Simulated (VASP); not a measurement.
# LaNi2As2: structure and properties in VASP

Aim: relax LaNi2As2 with PBEsol + U, compute its properties on that cell and hold them against experiment. The steps: magnetic order: ferromagnetic, magnetic order: antiferromagnetic within the cell, magnetic order: antiferromagnetic, q = (0, 0, 1/2), magnetic order: antiferromagnetic, q = (1/2, 1/2, 1/2), magnetic order: antiferromagnetic, q = (1/2, 0, 0), the orders side by side, full relaxation (PBEsol + U), second relaxation, density, ELF and potential (PBEsol + U), band structure (PBEsol + U), density of states (PBEsol + U), vibrations at Γ (PBEsol + U), volume scan with PBEsol + U, fit for PBEsol + U, electric field gradients (PBEsol + U) and bands along the symmetry lines (PBEsol + U), changed input. The start is a computed cell from the Materials Project.

Program: VASP 6.6.1. Level of theory: PBEsol, DFT+U (Ni d 4 eV), spin-polarised from a ferromagnetic start; plane waves and PAW (La, Ni, As), in the first sound run; inputs show where later runs differ. Results are calculated unless marked as measured.

**Measured values to reproduce.**

“Conventional type-II superconductivity in locally non-centrosymmetric LaRh2As2 single crystals” (2022, arxiv:2204.07740) quotes from earlier work for LaNi2As2, tetragonal ThCr2Si2-type (bulk crystal): lattice constant c 9.93 Å [Literature value quoted for comparison; compound has two polymorphs].

### Step 1. The structure

The structure is tetragonal, space group I4/mmm (No. 139). Conventional cell: a = 4.111 Å, b = 4.111 Å, c = 10.036 Å, α = 90.00°, β = 90.00°, γ = 90.00°. La has 10 As at 3.22 to 3.63 Å and 8 Ni at 3.24 Å nearest. Nearest to Ni lie 4 As at 2.34 Å and 4 Ni at 2.91 Å and 4 La at 3.24 Å. As has 4 Ni at 2.34 Å and 5 As at 2.77 to 3.67 Å and 5 La at 3.22 to 3.63 Å nearest. Farther neighbours are not listed.

As a file:

```cif
data_structure
_symmetry_space_group_name_H-M 'I4/mmm'
_symmetry_Int_Tables_number 139
_cell_length_a 4.1107
_cell_length_b 4.1107
_cell_length_c 10.0364
_cell_angle_alpha 90.000
_cell_angle_beta 90.000
_cell_angle_gamma 90.000
_cell_volume 169.59
loop_
_atom_site_label
_atom_site_type_symbol
_atom_site_symmetry_multiplicity
_atom_site_Wyckoff_symbol
_atom_site_fract_x
_atom_site_fract_y
_atom_site_fract_z
_atom_site_occupancy
La1 La 2 a 0.00000 0.00000 0.00000 1
Ni1 Ni 4 d 0.50000 0.00000 0.25000 1
As1 As 4 e 0.50000 0.50000 0.13816 1
```

### Step 2. Magnetic order: ferromagnetic

The properties of a magnet depend on its order, so a few collinear patterns are compared first on the cell as listed, beginning with all moments parallel. PBEsol restores the gradient expansion of exchange and is tuned for the cells of solids. A Hubbard U penalises fractional filling of the localised shell, which semilocal functionals favour.

The input, INCAR:

```
SYSTEM = LaNi2As2
PREC = Accurate
ENCUT = 400
EDIFF = 1E-06
NELM = 150
ISMEAR = 1
SIGMA = 0.2
LREAL = .FALSE.
ALGO = Normal
GGA = PS
NBANDS = 31
ISPIN = 2
MAGMOM = 0 1 1 0 0
LDAU = .TRUE.
LDAUTYPE = 2
LDAUL = -1 2 -1
LDAUU = 0 4 0
LDAUJ = 0 0 0
LDAUPRINT = 1
LASPH = .TRUE.
LMAXMIX = 6
AMIX = 0.2
BMIX = 1E-04
AMIX_MAG = 0.8
BMIX_MAG = 1E-04
LORBIT = 11
LWAVE = .FALSE.
LCHARG = .FALSE.
KPAR = 8
ISIF = 2
```

The input, POSCAR:

```
LaNi2As2
1.0
   -2.0553376152      2.0553376152      5.0182108307
    2.0553376152     -2.0553376152      5.0182108307
    2.0553376152      2.0553376152     -5.0182108307
La Ni As
1 2 2
Direct
    0.0000000000      0.0000000000      0.0000000000
    0.2500000000      0.7500000000      0.5000000000
    0.7500000000      0.2500000000      0.5000000000
    0.6381608600      0.6381608600      0.0000000000
    0.3618391400      0.3618391400      0.0000000000
```

The input, KPOINTS:

```
Automatic mesh
0
Gamma
8 8 8
0 0 0
```

PAW data sets: La, Ni and As (PBE family, release 64).

Started as:

```bash
$ mpirun -np 8 vasp_std
```

The log of the run:

```text
[banner, memory and clock lines left out]
running    8 mpi-ranks, on    1 nodes
 distrk:  each k-point on    1 cores,    8 groups
 distr:  one band on    1 cores,    1 groups

 POSCAR found type information on POSCAR LaNiAs
 POSCAR found :  3 types and       5 ions
|                                                                             |
|           W    W    AA    RRRRR   N    N  II  N    N   GGGG   !!!           |
|           W    W   A  A   R    R  NN   N  II  NN   N  G    G  !!!           |
|           W    W  A    A  R    R  N N  N  II  N N  N  G       !!!           |
|           W WW W  AAAAAA  RRRRR   N  N N  II  N  N N  G  GGG   !            |
|           WW  WW  A    A  R   R   N   NN  II  N   NN  G    G                |
|           W    W  A    A  R    R  N    N  II  N    N   GGGG   !!!           |
|                                                                             |
|     For optimal performance we recommend to set                             |
|       NCORE = 2 up to number-of-cores-per-socket                            |
|     NCORE specifies how many cores store one orbital (NPAR=cpu/NCORE).      |
|     This setting can greatly improve the performance of VASP for DFT.       |
|     The default, NCORE=1 might be grossly inefficient on modern             |
|     multi-core architectures or massively parallel machines. Do your        |
|     Unfortunately you need to use the default for GW and RPA                |
|     calculations (for HF NCORE is supported but not extensively tested      |
|     yet).                                                                   |
|                                                                             |

|                                                                             |
|               ----> ADVICE to this user running VASP <----                  |
|                                                                             |
|     You enforced a specific xc type in the INCAR file but a different       |
|     [... a line on the potential file left out ...]
|     I HOPE YOU KNOW WHAT YOU ARE DOING!                                     |
|                                                                             |

 LDA part: xc-table for (Slater+PW92), standard interpolation
 POSCAR, INCAR and KPOINTS ok, starting setup
 FFT: planning ... GRIDC
 FFT: planning ... GRID_SOFT
 FFT: planning ... GRID
 WAVECAR not read
 entering main loop
       N       E                     dE             d eps       ncg     rms          rms(c)
DAV:   1     0.279452323945E+03    0.27945E+03   -0.13418E+04  7684   0.149E+03
DAV:   2     0.935767596603E+01   -0.27009E+03   -0.24689E+03  7602   0.278E+02
DAV:   3    -0.259883369825E+02   -0.35346E+02   -0.33292E+02  8534   0.121E+02
DAV:   4    -0.285605540288E+02   -0.25722E+01   -0.25382E+01 12683   0.304E+01
DAV:   5    -0.286647003926E+02   -0.10415E+00   -0.10390E+00 10972   0.566E+00    0.155E+01
DAV:   6    -0.286649116694E+02   -0.21128E-03   -0.22934E+01 11934   0.572E+01    0.130E+01
DAV:   7    -0.275194022652E+02    0.11455E+01   -0.45498E+00 10897   0.301E+01    0.688E+00
DAV:   8    -0.277099117358E+02   -0.19051E+00   -0.34601E+00 13154   0.174E+01    0.510E+00
DAV:   9    -0.275268055797E+02    0.18311E+00   -0.10017E+00 11347   0.102E+01    0.180E+00
DAV:  10    -0.275251522518E+02    0.16533E-02   -0.10405E-01 13224   0.258E+00    0.118E+00
DAV:  11    -0.275336788371E+02   -0.85266E-02   -0.30502E-02 11326   0.151E+00    0.537E-01
DAV:  12    -0.275331998620E+02    0.47898E-03   -0.11992E-02 13691   0.116E+00    0.213E-01
DAV:  13    -0.275343269592E+02   -0.11271E-02   -0.45472E-03 13008   0.452E-01    0.133E-01
DAV:  14    -0.275343746095E+02   -0.47650E-04   -0.92643E-04 12810   0.249E-01    0.822E-02
DAV:  15    -0.275344566823E+02   -0.82073E-04   -0.22182E-04 12233   0.998E-02    0.525E-02
DAV:  16    -0.275344881236E+02   -0.31441E-04   -0.15394E-04 12884   0.109E-01    0.248E-02
DAV:  17    -0.275345040761E+02   -0.15952E-04   -0.58404E-05 12770   0.578E-02    0.138E-02
DAV:  18    -0.275345069587E+02   -0.28826E-05   -0.12515E-05 12906   0.183E-02    0.106E-02
DAV:  19    -0.275345086124E+02   -0.16537E-05   -0.62621E-06 10632   0.165E-02    0.439E-03
DAV:  20    -0.275345083873E+02    0.22504E-06   -0.13451E-06  5235   0.129E-02
   1 F= -.27534508E+02 E0= -.27535385E+02  d E =0.263032E-02  mag=     0.0001
```

It took 87 s on 8 MPI ranks of Intel Xeon Platinum 8259CL at 2.50GHz (Skylake/Cascade Lake), shared host; peak memory 3.4 GiB.

The logs omit lines about the potential files and the build; timing stands in the text.

From OUTCAR (step 2):

```text
ion  position               nearest neighbor table
   1  0.000  0.000  0.000-   4 3.22   4 3.22   4 3.22   5 3.22   4 3.22   5 3.22   5 3.22   5 3.22
                             2 3.24   3 3.24   3 3.24   2 3.24   3 3.24   2 3.24   2 3.24   3 3.24
   2  0.250  0.750  0.500-   5 2.34   4 2.34   5 2.34   4 2.34   3 2.91   3 2.91   3 2.91   3 2.91
                             1 3.24   1 3.24   1 3.24   1 3.24
   3  0.750  0.250  0.500-   5 2.34   4 2.34   5 2.34   4 2.34   2 2.91   2 2.91   2 2.91   2 2.91
                             1 3.24   1 3.24   1 3.24   1 3.24
   4  0.638  0.638  0.000-   2 2.34   3 2.34   2 2.34   3 2.34   5 2.77   1 3.22   1 3.22   1 3.22
                             1 3.22
   5  0.362  0.362  0.000-   2 2.34   3 2.34   2 2.34   3 2.34   4 2.77   1 3.22   1 3.22   1 3.22
                             1 3.22

  LATTYP: Found a body centered tetragonal cell.
 ALAT       =     4.1106752304
 C/A-ratio  =     2.4415506210

 Subroutine GETGRP returns: Found 16 space group operations
 (whereof 16 operations were pure point group operations)

The static configuration has the point symmetry D_4h.

 Found     59 irreducible k-points:

   k-points           NKPTS =     59   k-points in BZ     NKDIM =     59   number of bands    NBANDS=     31

   dimension x,y,z NGX =    40 NGY =   40 NGZ =   40
   dimension x,y,z NGXF=    80 NGYF=   80 NGZF=   80

   ENCUT  =  400.0 eV  29.40 Ry    5.42 a.u.   9.46  9.46  9.46*2*pi/ulx,y,z

   NELECT =      41.0000    total number of electrons

 k-points in reciprocal lattice and weights: Automatic mesh
   0.00000000  0.00000000  0.00000000       0.002
   0.12500000  0.00000000  0.00000000       0.016
   0.25000000  0.00000000  0.00000000       0.016
   0.37500000  0.00000000 -0.00000000       0.016
   0.50000000  0.00000000  0.00000000       0.008
   0.12500000  0.12500000  0.00000000       0.016
   0.25000000  0.12500000 -0.00000000       0.031
   0.37500000  0.12500000 -0.00000000       0.031
   0.50000000  0.12500000  0.00000000       0.031
[...]
-0.37500000 -0.37500000  0.37500000       0.004
   0.50000000  0.50000000  0.50000000       0.002

atom =   2  type =  2  l = 2

 onsite density matrix

spin component  1

  0.9224  0.0000 -0.0000  0.0000  0.0000
  0.0000  0.8632 -0.0000  0.0000  0.0000
 -0.0000 -0.0000  0.8763 -0.0000  0.0000
  0.0000  0.0000 -0.0000  0.8632 -0.0000
  0.0000  0.0000  0.0000 -0.0000  0.8420

spin component  2

  0.9224  0.0000 -0.0000  0.0000  0.0000
  0.0000  0.8633 -0.0000  0.0000  0.0000
 -0.0000 -0.0000  0.8764 -0.0000  0.0000
  0.0000  0.0000 -0.0000  0.8633 -0.0000
  0.0000  0.0000  0.0000 -0.0000  0.8421

 occupancies and eigenvectors

  o =  0.8420  v =  0.0000  0.0000 -0.0000 -0.0000 -1.0000  0.0000  0.0000  0.0000  0.0000  0.0000      0.0000  0.0000  0.0000  0.0000  0.0000  0.0000  0.0000  0.0000  0.0000  0.0000
  o =  0.8421  v =  0.0000  0.0000  0.0000  0.0000  0.0000  0.0000 -0.0000 -0.0000  0.0000  1.0000      0.0000  0.0000  0.0000  0.0000  0.0000  0.0000  0.0000  0.0000  0.0000  0.0000
  o =  0.8632  v =  0.0000 -0.8864  0.0000 -0.4629 -0.0000  0.0000  0.0000  0.0000  0.0000  0.0000      0.0000  0.0000  0.0000  0.0000  0.0000  0.0000  0.0000  0.0000  0.0000  0.0000
  o =  0.8632  v =  0.0000 -0.4629 -0.0000  0.8864 -0.0000  0.0000  0.0000  0.0000  0.0000  0.0000      0.0000  0.0000  0.0000  0.0000  0.0000  0.0000  0.0000  0.0000  0.0000  0.0000
  o =  0.8633  v =  0.0000  0.0000  0.0000  0.0000  0.0000  0.0000 -0.4530 -0.0000 -0.8915  0.0000      0.0000  0.0000  0.0000  0.0000  0.0000  0.0000  0.0000  0.0000  0.0000  0.0000
  o =  0.8633  v =  0.0000  0.0000  0.0000  0.0000  0.0000  0.0000 -0.8915 -0.0000  0.4530 -0.0000      0.0000  0.0000  0.0000  0.0000  0.0000  0.0000  0.0000  0.0000  0.0000  0.0000
  o =  0.8763  v =  0.0000 -0.0000  1.0000  0.0000 -0.0000  0.0000  0.0000  0.0000  0.0000  0.0000      0.0000  0.0000  0.0000  0.0000  0.0000  0.0000  0.0000  0.0000  0.0000  0.0000
  o =  0.8764  v =  0.0000  0.0000  0.0000  0.0000  0.0000  0.0000  0.0000 -1.0000  0.0000 -0.0000      0.0000  0.0000  0.0000  0.0000  0.0000  0.0000  0.0000  0.0000  0.0000  0.0000
  o =  0.9224  v =  1.0000  0.0000  0.0000  0.0000  0.0000  0.0000  0.0000  0.0000  0.0000  0.0000      0.0000  0.0000  0.0000  0.0000  0.0000  0.0000  0.0000  0.0000  0.0000  0.0000
  o =  0.9224  v =  0.0000  0.0000  0.0000  0.0000  0.0000  1.0000  0.0000  0.0000  0.0000  0.0000      0.0000  0.0000  0.0000  0.0000  0.0000  0.0000  0.0000  0.0000  0.0000  0.0000

atom =   3  type =  2  l = 2

 onsite density matrix

spin component  1

  0.9224  0.0000 -0.0000  0.0000 -0.0000
  0.0000  0.8632 -0.0000  0.0000  0.0000
 -0.0000 -0.0000  0.8763 -0.0000 -0.0000
  0.0000  0.0000 -0.0000  0.8632 -0.0000
 -0.0000  0.0000 -0.0000 -0.0000  0.8420

spin component  2

  0.9224  0.0000 -0.0000  0.0000 -0.0000
  0.0000  0.8633 -0.0000  0.0000  0.0000
 -0.0000 -0.0000  0.8764 -0.0000 -0.0000
  0.0000  0.0000 -0.0000  0.8633 -0.0000
 -0.0000  0.0000 -0.0000 -0.0000  0.8421

 occupancies and eigenvectors

  o =  0.8420  v =  0.0000  0.0000 -0.0000 -0.0000 -1.0000  0.0000  0.0000  0.0000  0.0000  0.0000      0.0000  0.0000  0.0000  0.0000  0.0000  0.0000  0.0000  0.0000  0.0000  0.0000
  o =  0.8421  v =  0.0000  0.0000  0.0000  0.0000  0.0000  0.0000 -0.0000  0.0000  0.0000 -1.0000      0.0000  0.0000  0.0000  0.0000  0.0000  0.0000  0.0000  0.0000  0.0000  0.0000
  o =  0.8632  v =  0.0000  0.5213 -0.0000 -0.8534  0.0000  0.0000  0.0000  0.0000  0.0000  0.0000      0.0000  0.0000  0.0000  0.0000  0.0000  0.0000  0.0000  0.0000  0.0000  0.0000
  o =  0.8632  v =  0.0000 -0.8534  0.0000 -0.5213 -0.0000  0.0000  0.0000  0.0000  0.0000  0.0000      0.0000  0.0000  0.0000  0.0000  0.0000  0.0000  0.0000  0.0000  0.0000  0.0000
  o =  0.8633  v =  0.0000  0.0000  0.0000  0.0000  0.0000  0.0000 -0.8161 -0.0000 -0.5780  0.0000      0.0000  0.0000  0.0000  0.0000  0.0000  0.0000  0.0000  0.0000  0.0000  0.0000
  o =  0.8633  v =  0.0000  0.0000  0.0000  0.0000  0.0000  0.0000  0.5780  0.0000 -0.8161 -0.0000      0.0000  0.0000  0.0000  0.0000  0.0000  0.0000  0.0000  0.0000  0.0000  0.0000
  o =  0.8763  v =  0.0000 -0.0000 -1.0000  0.0000  0.0000  0.0000  0.0000  0.0000  0.0000  0.0000      0.0000  0.0000  0.0000  0.0000  0.0000  0.0000  0.0000  0.0000  0.0000  0.0000
  o =  0.8764  v =  0.0000  0.0000  0.0000  0.0000  0.0000  0.0000  0.0000 -1.0000 -0.0000 -0.0000      0.0000  0.0000  0.0000  0.0000  0.0000  0.0000  0.0000  0.0000  0.0000  0.0000
  o =  0.9224  v =  1.0000  0.0000  0.0000  0.0000  0.0000  0.0000  0.0000  0.0000  0.0000  0.0000      0.0000  0.0000  0.0000  0.0000  0.0000  0.0000  0.0000  0.0000  0.0000  0.0000
  o =  0.9224  v =  0.0000  0.0000  0.0000  0.0000  0.0000  1.0000  0.0000  0.0000  0.0000  0.0000      0.0000  0.0000  0.0000  0.0000  0.0000  0.0000  0.0000  0.0000  0.0000  0.0000

 average (electrostatic) potential at core
       1 -94.9714       2 -81.1347       3 -81.1347       4 -45.8815       5 -45.8815

 E-fermi :   8.7638

 spin component 1
 k-point     1 :       0.0000    0.0000    0.0000
  band No.  band energies     occupation
    ...
     16       6.9919      1.00000
     17       6.9919      1.00000
     18       7.0376      1.00000
     19       7.3494      1.00000
     20       7.9998      1.00000
     21       9.3533     -0.00013
     22       9.3533     -0.00013
     23      10.4999     -0.00000
     24      11.1597     -0.00000
     25      11.2349     -0.00000
    ...

 k-point     2 :       0.1250    0.0000    0.0000
  band No.  band energies     occupation
    ...
     16       6.8772      1.00000
     17       6.9557      1.00000
     18       6.9631      1.00000
     19       7.5393      1.00000
     20       7.9603      1.00000
     21       9.1214     -0.01490
     22       9.4008     -0.00003
     23      10.7024     -0.00000
     24      11.1579     -0.00000
     25      11.2389     -0.00000
    ...

 k-point     3 :       0.2500    0.0000    0.0000
  band No.  band energies     occupation
    ...
     16       6.7516      1.00000
     17       6.7612      1.00000
     18       6.9699      1.00000
     19       7.8963      1.00000
     20       7.9285      1.00000
     21       8.8275      0.24488
     22       9.8759     -0.00000
     23      10.6927     -0.00000
     24      11.1502     -0.00000
     25      11.1655     -0.00000
    ...

 k-point     4 :       0.3750    0.0000   -0.0000
  band No.  band energies     occupation
    ...
     16       6.5348      1.00000
     17       6.6690      1.00000
     18       6.9938      1.00000
     19       8.0256      1.00000
     20       8.2532      1.00091
     21       9.0426     -0.03199
     22      10.0374     -0.00000
     23      10.5696     -0.00000
     24      10.9333     -0.00000
     25      11.1364     -0.00000
    ...

 k-point     5 :       0.5000    0.0000    0.0000
  band No.  band energies     occupation
    ...
     15       6.3696      1.00000
     16       6.4636      1.00000
     17       6.6446      1.00000
     18       6.9861      1.00000
     19       7.9980      1.00000
     20       8.9770     -0.03069
     21       9.1284     -0.01356
     22       9.3620     -0.00010
     23      10.6376     -0.00000
     24      10.8500     -0.00000
    ...

 k-point     6 :       0.1250    0.1250    0.0000
  band No.  band energies     occupation
    ...
     17       6.9095      1.00000
     18       7.0740      1.00000
     19       7.5535      1.00000
     20       8.0844      1.00001
     21       8.7282      0.64794
     22       9.9090     -0.00000
     23      10.8769     -0.00000
     24      11.0834     -0.00000
     25      11.2252     -0.00000
     26      11.2576     -0.00000
    ...

  Total       -1.9946785     -1.9946785     -2.6168887      0.0000000      0.0000000      0.0000000
  in kB      -37.6884473    -37.6884473    -49.4447977      0.0000000      0.0000000      0.0000000
  external PRESSURE =     -41.6072308 kB  Pullay stress =       0.0000000 kB

  energy-cutoff  :      400.00
  volume of cell :       84.80
      direct lattice vectors                 reciprocal lattice vectors
    -2.055337615  2.055337615  5.018210831     0.000000000  0.243269036  0.099637105
     2.055337615 -2.055337615  5.018210831     0.243269036  0.000000000  0.099637105
     2.055337615  2.055337615 -5.018210831     0.243269036  0.243269036  0.000000000

 POSITION                                       TOTAL-FORCE (eV/Angst)
 -----------------------------------------------------------------------------------
      0.00000      0.00000      0.00000        -0.000000     -0.000000      0.000000
      2.05534      0.00000      2.50911        -0.000000     -0.000000     -0.000000
      0.00000      2.05534      2.50911        -0.000000     -0.000000      0.000000
      0.00000      0.00000      6.40485         0.000000      0.000000     -0.005930
      0.00000      0.00000      3.63157         0.000000      0.000000      0.005930
 -----------------------------------------------------------------------------------
    total drift:                                0.000000     -0.000000     -0.000000

  FREE ENERGIE OF THE ION-ELECTRON SYSTEM (eV)
  ---------------------------------------------------
  free  energy   TOTEN  =       -27.5345083873 eV

  energy  without entropy=      -27.5371387110  energy(sigma->0) =      -27.53538516

 total charge
# of ion       s       p       d       f       tot
--------------------------------------------------
    1        2.023   5.633   0.748   0.144   8.549
    2        0.430   0.480   8.700   0.000   9.609
    3        0.430   0.480   8.700   0.000   9.609
    4        1.207   1.519   0.082   0.000   2.807
    5        1.207   1.519   0.082   0.000   2.807
--------------------------------------------------
tot          5.296   9.630  18.312   0.144  33.382

 magnetization (x)
# of ion       s       p       d       f       tot
--------------------------------------------------
    1        0.000   0.000   0.000   0.000   0.000
    2       -0.000  -0.000  -0.000   0.000  -0.000
    3       -0.000  -0.000  -0.000   0.000  -0.000
    4       -0.000   0.000   0.000   0.000   0.000
    5       -0.000   0.000   0.000   0.000   0.000
--------------------------------------------------
tot         -0.000   0.000  -0.000   0.000  -0.000

[... 6 further parts left out ...]
```

A U on the itinerant d states of such a compound is hard to justify; it moves the bands at the Fermi level. The PAW data sets were made with PBE, which is usual practice but a small mismatch for other functionals. At this level the cell is under a tension of 4.2 GPa, so at these settings it is away from equilibrium.

Numbers from this step:

```
SCF cycles              : 20
electrons               : 41
bands                   : 31
irreducible k-points    : 59
symmetry operations     : 16
free energy (TOTEN)     : -27.53 eV
energy at zero smearing : -27.54 eV
Fermi energy            : 8.764 eV
pressure                : -4.161 GPa
metallic                : yes
```

The spin moment in the PAW sphere vanishes on all atoms.

The moments fall under 0.1 μB, and the mesh shows no gap.

(Part 1 of 15 ends here.)

[Lines on the potential files, build, host, timing and source positions are cut from VASP's logs without a mark.]

[Logs are printed without paths, hosts, clocks, repeated set-up lines and the standing remarks that a program may print on its own settings, such as how far it seeks lower states.]

[Hosts, paths, dates, database ids (printed as entryN), source tags and the programs' standing remarks are cut or masked in the printed files.]

[A measured line is paired with the nearest computed mode of its activity, which favours agreement.]

[In band tables of VASP the shares of atoms and orbitals are scaled to a sum of 1 inside the atoms' spheres.]
